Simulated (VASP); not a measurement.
# A slab model of a single sheet of Mg2Al2Se5

How does a single sheet of Mg2Al2Se5 behave as a surface?

Main program and level: VASP 6.6.1; LDA; plane waves and PAW (Se, Al, Mg).

### Step 1. Starting point

The cell holds 9 atoms: 5 Se, 2 Al and 2 Mg. Its edges and angles: a = 3.887 Å, b = 3.887 Å, c = 27.685 Å, α = 90.0°, β = 90.0°, γ = 120.0°. It derives from Mg2Al2Se5. 1 sheet cut from a layered arrangement of the crystal. Vacuum lies along c.

Structure file:

```cif
data_structure
_symmetry_space_group_name_H-M 'P 1'
_symmetry_Int_Tables_number 1
_cell_length_a 3.8873
_cell_length_b 3.8873
_cell_length_c 27.6849
_cell_angle_alpha 90.000
_cell_angle_beta 90.000
_cell_angle_gamma 120.000
_cell_volume 362.30
loop_
_atom_site_label
_atom_site_type_symbol
_atom_site_fract_x
_atom_site_fract_y
_atom_site_fract_z
_atom_site_occupancy
Se1 Se 0.33333 0.66667 0.72909 1
Se2 Se 0.66667 0.33333 0.60861 1
Se3 Se 0.00000 0.00000 0.50000 1
Se4 Se 0.33333 0.66667 0.39139 1
Se5 Se 0.66667 0.33333 0.27091 1
Al6 Al 0.66667 0.33333 0.69120 1
Al7 Al 0.33333 0.66667 0.30880 1
Mg8 Mg 0.33333 0.66667 0.55714 1
Mg9 Mg 0.66667 0.33333 0.44286 1
```

### Step 2. Relaxing the slab

All atoms relax at the fixed cell.

The input, INCAR:

```
SYSTEM = Mg2Al2Se5
PREC = Normal
ENCUT = 300
EDIFF = 1E-05
NELM = 120
ISMEAR = 0
SIGMA = 0.05
LREAL = .FALSE.
ALGO = Fast
GGA = CA
NBANDS = 29
LORBIT = 11
LWAVE = .FALSE.
LCHARG = .FALSE.
KPAR = 4
IBRION = 2
NSW = 40
ISIF = 2
EDIFFG = -0.03
POTIM = 0.4
MAXMIX = 40
IDIPOL = 3
LDIPOL = .TRUE.
DIPOL = 0.5 0.5 0.5
```

The input, POSCAR:

```
Mg2Al2Se5
1.0
    3.8872864200      0.0000000000      0.0000000000
   -1.9436432100      3.3664887910      0.0000000000
    0.0000000000      0.0000000000     27.6849024961
Se Al Mg
5 2 2
Direct
    0.3333333330      0.6666666670      0.7290942240
    0.6666666670      0.3333333330      0.6086058500
    0.0000000000      0.0000000000      0.5000000000
    0.3333333330      0.6666666670      0.3913941500
    0.6666666670      0.3333333330      0.2709057760
    0.6666666670      0.3333333330      0.6911979530
    0.3333333330      0.6666666670      0.3088020470
    0.3333333330      0.6666666670      0.5571369710
    0.6666666670      0.3333333330      0.4428630290
```

The input, KPOINTS:

```
Automatic mesh
0
Gamma
9 9 1
0 0 0
```

The projector-augmented-wave data sets are Se, Al and Mg (LDA family, release 64).

Started as:

```bash
$ mpirun -np 4 vasp_std
```

Log:

```text
[banner, memory and clock lines left out]
running    4 mpi-ranks, on    1 nodes
 distrk:  each k-point on    1 cores,    4 groups
 distr:  one band on    1 cores,    1 groups

 POSCAR found type information on POSCAR SeAlMg
 POSCAR found :  3 types and       9 ions
 LDA part: xc-table for (Slater(with rela. corr.)+CA(PZ))
 , standard interpolation
 POSCAR, INCAR and KPOINTS ok, starting setup
 FFT: planning ... GRIDC
 FFT: planning ... GRID_SOFT
 FFT: planning ... GRID
 WAVECAR not read
 entering main loop
       N       E                     dE             d eps       ncg     rms          rms(c)
DAV:   1     0.181980720599E+03    0.18198E+03   -0.10601E+04   696   0.684E+02
DAV:   2    -0.191448130173E+02   -0.20113E+03   -0.19514E+03   975   0.159E+02
DAV:   3    -0.427277665689E+02   -0.23583E+02   -0.23431E+02   823   0.587E+01
DAV:   4    -0.434649410618E+02   -0.73717E+00   -0.73608E+00   944   0.121E+01
DAV:   5    -0.434815571664E+02   -0.16616E-01   -0.16612E-01   891   0.172E+00    0.777E+00
RMM:   6    -0.422102913606E+02    0.12713E+01   -0.17191E+00   696   0.403E+00    0.467E+00
RMM:   7    -0.420016341901E+02    0.20866E+00   -0.19611E+00   696   0.413E+00    0.158E+00
RMM:   8    -0.419681197117E+02    0.33514E-01   -0.34179E-01   696   0.212E+00    0.423E-01
RMM:   9    -0.419599496352E+02    0.81701E-02   -0.28693E-02   698   0.706E-01    0.142E-01
RMM:  10    -0.419612432401E+02   -0.12936E-02   -0.86475E-03   751   0.302E-01    0.127E-01
RMM:  11    -0.419611815147E+02    0.61725E-04   -0.26412E-03   696   0.197E-01    0.387E-02
RMM:  12    -0.419612042023E+02   -0.22688E-04   -0.26192E-04   720   0.764E-02    0.236E-02
RMM:  13    -0.419613619686E+02   -0.15777E-03   -0.98189E-05   682   0.403E-02    0.115E-02
RMM:  14    -0.419613871810E+02   -0.25212E-04   -0.28201E-05   519   0.211E-02    0.481E-03
RMM:  15    -0.419614546864E+02   -0.67505E-04   -0.95754E-06   469   0.117E-02    0.256E-03
RMM:  16    -0.419614905444E+02   -0.35858E-04   -0.13657E-05   479   0.105E-02    0.667E-03
RMM:  17    -0.419615020655E+02   -0.11521E-04   -0.29645E-06   418   0.564E-03    0.111E-03
RMM:  18    -0.419615049260E+02   -0.28605E-05   -0.43272E-07   277   0.367E-03
   1 F= -.41961505E+02 E0= -.41961505E+02  d E =-.419615E+02
 curvature:   0.00 expect dE= 0.000E+00 dE for cont linesearch  0.000E+00
 trial: gam= 0.00000 g(F)=  0.647E-02 g(S)=  0.000E+00 ort = 0.000E+00 (trialstep = 0.100E+01)
 search vector abs. value=  0.647E-02
 bond charge predicted
       N       E                     dE             d eps       ncg     rms          rms(c)
DAV:   1    -0.419656945946E+02   -0.41925E-02   -0.19130E-01   815   0.171E+00    0.205E-01
RMM:   2    -0.419684006950E+02   -0.27061E-02   -0.18041E-02   696   0.475E-01    0.333E-01
RMM:   3    -0.419659755129E+02    0.24252E-02   -0.61977E-03   696   0.262E-01    0.639E-02
RMM:   4    -0.419659971828E+02   -0.21670E-04   -0.80730E-04   697   0.116E-01    0.355E-02
RMM:   5    -0.419660353184E+02   -0.38136E-04   -0.50341E-04   667   0.715E-02    0.237E-02
RMM:   6    -0.419660394221E+02   -0.41038E-05   -0.54755E-05   614   0.316E-02
   2 F= -.41966039E+02 E0= -.41966039E+02  d E =-.453450E-02
[... from here on, the cycles between the ionic steps are left out ...]
   3 F= -.41966905E+02 E0= -.41966905E+02  d E =-.539997E-02
   4 F= -.41969770E+02 E0= -.41969770E+02  d E =-.286502E-02
   5 F= -.41971295E+02 E0= -.41971295E+02  d E =-.438980E-02
   6 F= -.41971455E+02 E0= -.41971455E+02  d E =-.455019E-02
   7 F= -.41974524E+02 E0= -.41974524E+02  d E =-.306883E-02
   8 F= -.41981639E+02 E0= -.41981639E+02  d E =-.101835E-01
   9 F= -.41986567E+02 E0= -.41986567E+02  d E =-.151121E-01
  10 F= -.41986648E+02 E0= -.41986648E+02  d E =-.151928E-01
  11 F= -.41986658E+02 E0= -.41986658E+02  d E =-.152032E-01
  12 F= -.41986546E+02 E0= -.41986546E+02  d E =0.111957E-03
  13 F= -.41986990E+02 E0= -.41986990E+02  d E =-.331636E-03
  14 F= -.41986937E+02 E0= -.41986937E+02  d E =0.533457E-04
 trial-energy change:    0.000053  1 .order    0.000028   -0.000712    0.000768
 step:   1.6844(harm=  1.6844)  dis= 0.00362  next Energy=   -41.987161 (dE=-0.171E-03)
 bond charge predicted
       N       E                     dE             d eps       ncg     rms          rms(c)
DAV:   1    -0.419870318801E+02   -0.89589E-04   -0.26963E-02   746   0.653E-01    0.795E-02
RMM:   2    -0.419871319269E+02   -0.10005E-03   -0.14135E-03   690   0.151E-01    0.180E-02
RMM:   3    -0.419871504259E+02   -0.18499E-04   -0.15703E-04   656   0.558E-02    0.144E-02
RMM:   4    -0.419871517937E+02   -0.13678E-05   -0.21614E-05   486   0.225E-02
  15 F= -.41987152E+02 E0= -.41987152E+02  d E =-.161834E-03
 curvature:  -1.75 expect dE=-0.625E-06 dE for cont linesearch -0.470E-07
 trial: gam=-0.02627 g(F)=  0.358E-06 g(S)=  0.000E+00 ort = 0.337E-05 (trialstep = 0.314E+01)
 search vector abs. value=  0.472E-06
 reached required accuracy - stopping structural energy minimisation
```

It took 33 s on 4 MPI ranks of AMD EPYC 9R45, shared host; peak memory 0.72 GiB.

Lines that name or quote the potential files are left out of all logs, and their timing lines are given in words.

From OUTCAR (step 2):

```text
ion  position               nearest neighbor table
   1  0.333  0.667  0.729-   6 2.48   6 2.48   6 2.48
   2  0.667  0.333  0.609-   6 2.29   8 2.66   8 2.66   8 2.66
   3  0.000  0.000  0.500-   8 2.75   9 2.75   8 2.75   9 2.75   9 2.75   8 2.75
   4  0.333  0.667  0.391-   7 2.29   9 2.66   9 2.66   9 2.66
   5  0.667  0.333  0.271-   7 2.48   7 2.48   7 2.48
   6  0.667  0.333  0.691-   2 2.29   1 2.48   1 2.48   1 2.48
   7  0.333  0.667  0.309-   4 2.29   5 2.48   5 2.48   5 2.48
   8  0.333  0.667  0.557-   2 2.66   2 2.66   2 2.66   3 2.75   3 2.75   3 2.75
   9  0.667  0.333  0.443-   4 2.66   4 2.66   4 2.66   3 2.75   3 2.75   3 2.75

  LATTYP: Found a hexagonal cell.
 ALAT       =     3.8872864200
 C/A-ratio  =     7.1219096061

 Subroutine GETGRP returns: Found 12 space group operations
 (whereof 12 operations were pure point group operations)

The static configuration has the point symmetry D_3d.

 Found     12 irreducible k-points:

   k-points           NKPTS =     12   k-points in BZ     NKDIM =     12   number of bands    NBANDS=     29

   dimension x,y,z NGX =    16 NGY =   16 NGZ =  120
   dimension x,y,z NGXF=    32 NGYF=   32 NGZF=  240

   ENCUT  =  300.0 eV  22.05 Ry    4.70 a.u.   5.49  5.49 39.10*2*pi/ulx,y,z

   NELECT =      40.0000    total number of electrons

 k-points in reciprocal lattice and weights: Automatic mesh
   0.00000000  0.00000000  0.00000000       0.012
   0.11111111  0.00000000  0.00000000       0.074
   0.22222222 -0.00000000  0.00000000       0.074
   0.33333333  0.00000000  0.00000000       0.074
   0.44444444 -0.00000000  0.00000000       0.074
   0.11111111  0.11111111  0.00000000       0.074
   0.22222222  0.11111111  0.00000000       0.148
   0.33333333  0.11111111  0.00000000       0.148
   0.44444444  0.11111111  0.00000000       0.074
   0.22222222  0.22222222  0.00000000       0.074
   0.33333333  0.22222222  0.00000000       0.148
   0.33333333  0.33333333  0.00000000       0.025

 dipolmoment           0.000000      0.000000      0.000000 electrons x Angstroem

 average (electrostatic) potential at core
       1 -64.8743       2 -63.5336       3 -63.3486       4 -63.5336       5 -64.8743
       6 -79.5221       7 -79.5221       8 -41.2653       9 -41.2653

 E-fermi :  -0.1793

 k-point     1 :       0.0000    0.0000    0.0000
  band No.  band energies     occupation
    ...
     16      -0.9863      2.00000
     17      -0.6931      2.00000
     18      -0.6931      2.00000
     19      -0.4251      2.00000
     20      -0.4251      2.00000
     21       0.8117      0.00000
     22       0.9959      0.00000
     23       2.8849      0.00000
     24       3.5661      0.00000
     25       3.7477      0.00000
    ...

 k-point     2 :       0.1111    0.0000    0.0000
  band No.  band energies     occupation
    ...
     16      -1.1789      2.00000
     17      -1.0699      2.00000
     18      -0.8935      2.00000
     19      -0.7844      2.00000
     20      -0.4472      2.00000
     21       1.5177      0.00000
     22       1.6374      0.00000
     23       3.3859      0.00000
     24       3.4778      0.00000
     25       3.5319      0.00000
    ...

 k-point     3 :       0.2222   -0.0000    0.0000
  band No.  band energies     occupation
    ...
     16      -1.6950      2.00000
     17      -1.5515      2.00000
     18      -1.2547      2.00000
     19      -1.0174      2.00000
     20      -0.5722      2.00000
     21       1.8739      0.00000
     22       1.9719      0.00000
     23       3.3199      0.00000
     24       3.4332      0.00000
     25       3.8181      0.00000
    ...

  Total       -2.3797692     -2.3797692      0.0067965      0.0000000      0.0000000      0.0000000
  in kB      -10.5239485    -10.5239485      0.0300557      0.0000000      0.0000000      0.0000000
  external PRESSURE =      -7.0059471 kB  Pullay stress =       0.0000000 kB

  energy-cutoff  :      300.00
  volume of cell :      362.30
      direct lattice vectors                 reciprocal lattice vectors
     3.887286420  0.000000000  0.000000000     0.257248860  0.148522699  0.000000000
    -1.943643210  3.366488791  0.000000000     0.000000000  0.297045397  0.000000000
     0.000000000  0.000000000 27.684902496     0.000000000  0.000000000  0.036120770

 POSITION                                       TOTAL-FORCE (eV/Angst)
 -----------------------------------------------------------------------------------
     -0.00000      2.24433     20.08717         0.000000      0.000000      0.001493
      1.94364      1.12216     16.75947         0.000000     -0.000000     -0.000331
      0.00000      0.00000     13.84245         0.000000      0.000000     -0.000000
     -0.00000      2.24433     10.92544        -0.000000      0.000000      0.000331
      1.94364      1.12216      7.59774        -0.000000      0.000000     -0.001493
      1.94364      1.12216     19.04478        -0.000000     -0.000000      0.001393
     -0.00000      2.24433      8.64013         0.000000      0.000000     -0.001393
     -0.00000      2.24433     15.39601        -0.000000      0.000000     -0.000604
      1.94364      1.12216     12.28889         0.000000      0.000000      0.000604
 -----------------------------------------------------------------------------------
    total drift:                                0.000000     -0.000000     -0.000000

  FREE ENERGIE OF THE ION-ELECTRON SYSTEM (eV)
  ---------------------------------------------------
  free  energy   TOTEN  =       -41.9871517937 eV

  energy  without entropy=      -41.9871517937  energy(sigma->0) =      -41.98715179

 reached required accuracy - stopping structural energy minimisation

 vacuum level on the upper side and lower side of the slab         4.717         4.717

 total charge
# of ion       s       p       d       tot
------------------------------------------
    1        1.454   2.420   0.023   3.897
    2        1.442   2.514   0.020   3.976
    3        1.441   2.493   0.012   3.946
    4        1.442   2.514   0.020   3.976
    5        1.454   2.420   0.023   3.897
    6        0.398   0.353   0.000   0.751
    7        0.398   0.353   0.000   0.751
    8        0.155   0.141   0.038   0.334
    9        0.155   0.141   0.038   0.334
--------------------------------------------------
tot          8.341  13.348   0.175  21.864

[... 3 further parts left out ...]
```

The gap is read on the k-mesh alone, so it is an upper bound where the band edges lie off the mesh. The run keeps the 12 symmetry operations of its start, so it cannot find a distortion of lower symmetry.

The steps of the relaxation:

```
step  energy less that of the first step (eV)  largest force (eV/Å)
   1                                   0.0000                0.2638
   2                                  -0.0045                0.1243
   3                                  -0.0054                0.1971
   4                                  -0.0083                0.1098
   5                                  -0.0098                0.1135
   6                                  -0.0099                0.1300
   7                                  -0.0130                0.1115
   8                                  -0.0201                0.0739
   9                                  -0.0251                0.0560
  10                                  -0.0251                0.0404
  11                                  -0.0252                0.0466
  12                                  -0.0250                0.1037
  13                                  -0.0255                0.0401
  14                                  -0.0254                0.0415
  15                                  -0.0256                0.0015
```

The atoms that moved most (Å):

```
atom     dx     dy      dz  length
 Se1  0.000  0.000  -0.098   0.098
 Se5  0.000  0.000   0.098   0.098
 Al7  0.000  0.000   0.091   0.091
 Al6  0.000  0.000  -0.091   0.091
 Se2  0.000  0.000  -0.090   0.090
 Se4  0.000  0.000   0.090   0.090
 Mg8  0.000  0.000  -0.028   0.028
 Mg9  0.000  0.000   0.028   0.028
```

Final coordinates:

```
Se Al Mg
1.0
     3.88729    0.00000    0.00000
    -1.94364    3.36649    0.00000
     0.00000    0.00000   27.68490
Se Al Mg
5 2 2
Direct
  0.33333 0.66667 0.72556
  0.66667 0.33333 0.60536
  0.00000 0.00000 0.50000
  0.33333 0.66667 0.39464
  0.66667 0.33333 0.27444
  0.66667 0.33333 0.68791
  0.33333 0.66667 0.31209
  0.33333 0.66667 0.55612
  0.66667 0.33333 0.44388
```

This step gave:

* electronic cycles: 93
* electrons: 40
* free energy (TOTEN): -41.99 eV
* Fermi energy: -0.1793 eV
* metallic: no
* dipole moment: 0, 0, 0 e·Å
* gap on the k-mesh: 1.237 eV
* least direct gap on the k-mesh: 1.237 eV

The run ended after 15 ionic steps, 0.026 eV below its first step, once the forces on the free atoms met EDIFFG = -0.03.

(Part 1 of 3 ends here.)

[Lines on the potential files, build, host, timing and source positions are cut from VASP's logs without a mark.]

[Logs are printed without paths, hosts, clocks, repeated set-up lines and the standing remarks that a program may print on its own settings, such as how far it seeks lower states.]

[Hosts, paths, dates, database ids (printed as entryN), source tags and the programs' standing remarks are cut or masked in the printed files.]

[Runs that stopped without an error message from VASP are left out.]

[In band tables of VASP the shares of atoms and orbitals are scaled to a sum of 1 inside the atoms' spheres.]
